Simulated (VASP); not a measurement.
# Lattice of TiNCl, functional by functional, part 3 of 3

Which functional gives which lattice for TiNCl? The starting structure is a measured crystal structure from the Crystallography Open Database. The first relaxation on each setting starts from this cell expanded by 3 % in volume.

VASP 6.6.1.

Results so far: PBEsol 17.19 Å³ an atom; LDA 15.75 Å³ an atom; PBE 18.63 Å³ an atom; PBEsol + D3(BJ) 15.57 Å³ an atom.

**7. Relaxation with PBEsol+U (Ti d 4 eV) (continued)**

Level of this step: PBEsol, DFT+U (Ti d 4 eV); plane waves and PAW (Ti_sv, Cl, N) (VASP).

OUTCAR, selected parts (step 7):

```text
  Total       -0.0124858      0.0014953      0.0162940      0.0000000      0.0000000      0.0000000
  in kB       -0.1875549      0.0224621      0.2447596      0.0000000      0.0000000      0.0000000
  external PRESSURE =       0.0265556 kB  Pullay stress =       0.0000000 kB

 POSITION                                       TOTAL-FORCE (eV/Angst)
 -----------------------------------------------------------------------------------
      1.63456      0.00000      7.42909         0.000000      0.000000     -0.001703
      0.00000      1.98669      0.78213         0.000000      0.000000      0.001703
      0.00000      0.00000      5.59882         0.000000      0.000000     -0.002442
      1.63456      1.98669      2.61240         0.000000      0.000000      0.002442
      0.00000      0.00000      0.39933         0.000000      0.000000     -0.003070
      1.63456      1.98669      7.81189         0.000000      0.000000      0.003070
 -----------------------------------------------------------------------------------
    total drift:                                0.000000      0.000000      0.000000

  FREE ENERGIE OF THE ION-ELECTRON SYSTEM (eV)
  ---------------------------------------------------
  free  energy   TOTEN  =       -41.9677588756 eV

  energy  without entropy=      -41.9677588756  energy(sigma->0) =      -41.96775888

[... 2 parts as in an earlier step ...]

[... 2 further parts left out ...]
[key lines of the parts left out:]
E-fermi :   3.6068
```

With PBEsol+U (Ti d 4 eV) the relaxed cell holds 17.777 Å³ an atom, +6.57 % against the measured cell, with a = 3.269 Å, b = 3.973 Å and c = 8.211 Å. That is +3.44 % from PBEsol.

**8. Relaxation with LDA+U (Ti d 4 eV)**

This run starts from the cell of an earlier relaxation, which isn't shown; the restart sets up the plane waves anew.

File INCAR:

```
SYSTEM = TiNCl
PREC = Accurate
ENCUT = 520
EDIFF = 1E-06
NELM = 100
ISMEAR = 0
SIGMA = 0.03
LREAL = .FALSE.
ALGO = Normal
GGA = CA
NBANDS = 30
LDAU = .TRUE.
LDAUTYPE = 2
LDAUL = 2 -1 -1
LDAUU = 4 0 0
LDAUJ = 0 0 0
LDAUPRINT = 1
LASPH = .TRUE.
LMAXMIX = 4
LORBIT = 11
LWAVE = .FALSE.
LCHARG = .FALSE.
KPAR = 4
IBRION = 2
NSW = 50
ISIF = 3
EDIFFG = -0.004
```

File POSCAR:

```
TiNCl
1.0
    3.2439487101      0.0000000000      0.0000000000
    0.0000000000      3.9417092685      0.0000000000
    0.0000000000      0.0000000000      7.5992250920
Ti Cl N
2 2 2
Direct
    0.5000000000      0.0000000000      0.8976203590
    0.0000000000      0.5000000000      0.1023796410
    0.0000000000      0.0000000000      0.6589207574
    0.5000000000      0.5000000000      0.3410792426
    0.0000000000      0.0000000000      0.0524343749
    0.5000000000      0.5000000000      0.9475656251
```

File KPOINTS:

```
Automatic mesh
0
Gamma
6 6 4
0 0 0
```

Potentials, in the order of the species: Ti_sv, Cl and N (LDA family, release 64).

Command:

```sh
$ mpirun -np 4 vasp_std
```

The program printed:

```text
[... set-up lines as in an earlier step ...]
 entering main loop
       N       E                     dE             d eps       ncg     rms          rms(c)
DAV:   1     0.600551436342E+03    0.60055E+03   -0.23412E+04  2880   0.170E+03
DAV:   2     0.371669811761E+02   -0.56338E+03   -0.54124E+03  3120   0.500E+02
DAV:   3    -0.534621187479E+02   -0.90629E+02   -0.87884E+02  4658   0.174E+02
DAV:   4    -0.596491428025E+02   -0.61870E+01   -0.61765E+01  4246   0.435E+01
[...]
DAV:  13    -0.439652596816E+02   -0.47657E-04   -0.23888E-04  4362   0.106E-01    0.394E-02
DAV:  14    -0.439652399675E+02    0.19714E-04   -0.10840E-04  3800   0.698E-02    0.636E-03
DAV:  15    -0.439652399862E+02   -0.18686E-07   -0.35124E-06  2792   0.160E-02
   1 F= -.43965240E+02 E0= -.43965240E+02  d E =-.439652E+02
[...]
reached required accuracy - stopping structural energy minimisation
```

Wall time 27 s (4 MPI ranks of Intel Xeon Platinum 8259CL at 2.50GHz (Skylake/Cascade Lake), shared host); peak memory 0.99 GiB.

OUTCAR, selected parts (step 8):

```text
  Total       -0.0094921      0.0131110     -0.0219039      0.0000000      0.0000000      0.0000000
  in kB       -0.1565102      0.2161813     -0.3611638      0.0000000      0.0000000      0.0000000
  external PRESSURE =      -0.1004976 kB  Pullay stress =       0.0000000 kB

 POSITION                                       TOTAL-FORCE (eV/Angst)
 -----------------------------------------------------------------------------------
      1.62197      0.00000      6.82122         0.000000      0.000000      0.003323
      0.00000      1.97085      0.77801         0.000000      0.000000     -0.003323
      0.00000      0.00000      5.00729         0.000000      0.000000      0.003573
      1.62197      1.97085      2.59194         0.000000      0.000000     -0.003573
      0.00000      0.00000      0.39846         0.000000      0.000000     -0.001246
      1.62197      1.97085      7.20076         0.000000      0.000000      0.001246
 -----------------------------------------------------------------------------------
    total drift:                                0.000000      0.000000      0.000000

  FREE ENERGIE OF THE ION-ELECTRON SYSTEM (eV)
  ---------------------------------------------------
  free  energy   TOTEN  =       -43.9652399862 eV

  energy  without entropy=      -43.9652399862  energy(sigma->0) =      -43.96523999

[... 2 parts as in an earlier step ...]

[... 2 further parts left out ...]
[key lines of the parts left out:]
E-fermi :   4.2774
```

With LDA+U (Ti d 4 eV) the relaxed cell holds 16.195 Å³ an atom, -2.92 % against the measured cell, with a = 3.244 Å, b = 3.942 Å and c = 7.599 Å. That is -5.76 % from PBEsol.

**9. The runs compared**

| level | ended | volume (Å³/atom) | against the measured cell (%) | a (Å) | b (Å) | c (Å) | pressure left (GPa) | core minutes |
| --- | --- | --- | --- | --- | --- | --- | --- | --- |
| PBEsol | converged | 17.185 | 3.02 | 3.2347 | 3.9271 | 8.1171 | 0.0 | 32.5 |
| LDA | converged | 15.75 | -5.58 | 3.2085 | 3.8947 | 7.5622 | -0.01 | 42.9 |
| PBE | converged | 18.633 | 11.7 | 3.2746 | 3.9608 | 8.6199 | 0.01 | 70.4 |
| PBEsol + D3(BJ) | converged | 15.567 | -6.68 | 3.2117 | 3.9099 | 7.4379 | 0.0 | 27.9 |
| r2SCAN | cut off by time | - | - | - | - | - | - | 81.7 |
| PBEsol+U (Ti d 4 eV) | converged | 17.777 | 6.57 | 3.2691 | 3.9734 | 8.2112 | 0.0 | 71.6 |
| LDA+U (Ti d 4 eV) | converged | 16.195 | -2.92 | 3.2439 | 3.9417 | 7.5992 | -0.01 | 26.7 |

Core minutes are wall time times ranks, summed over the relaxations behind a row (those for a bulk modulus apart), on shared hosts.

**10. Results**

| Quantity | Value |
| --- | --- |
| volume, PBEsol | 17.19 Å³/atom |
| volume, LDA | 15.75 Å³/atom |
| volume, PBE | 18.63 Å³/atom |
| volume, PBEsol + D3(BJ) | 15.57 Å³/atom |
| volume, PBEsol+U (Ti d 4 eV) | 17.78 Å³/atom |
| volume, LDA+U (Ti d 4 eV) | 16.19 Å³/atom |

Across 6 levels the volume of TiNCl spans 19.7 %, from 15.57 Å³ an atom (PBEsol + D3(BJ)) to 18.63 Å³ (PBE). Against the measured volume of the starting structure, LDA+U (Ti d 4 eV) comes nearest (-2.9 %) and PBE lies farthest (+11.7 %). The measured cell holds zero-point expansion and, unless it was taken cold, thermal expansion, which the runs lack, so small differences decide nothing. With PBE the restart alone still moved the volume by over 1 % (+2.2 %), so this cell may not have settled. Adding D3(BJ) to PBEsol changes the volume by -9.4 %. LASPH is on in some of these runs and off in others, which adds a little to the differences. The bonds form layers, and levels without a dispersion term can match their spacing only by luck. All runs keep the symmetry of the start, so they can't find a distortion of lower symmetry. No result to use came from r2SCAN. Further runs on this material are not shown.

[Lines on the potential files, build, host, timing and source positions are cut from VASP's logs without a mark.]

[Logs are printed without paths, hosts, clocks, repeated set-up lines and the standing remarks that a program may print on its own settings, such as how far it seeks lower states.]

[Hosts, paths, dates, database ids (printed as entryN), source tags and the programs' standing remarks are cut or masked in the printed files.]
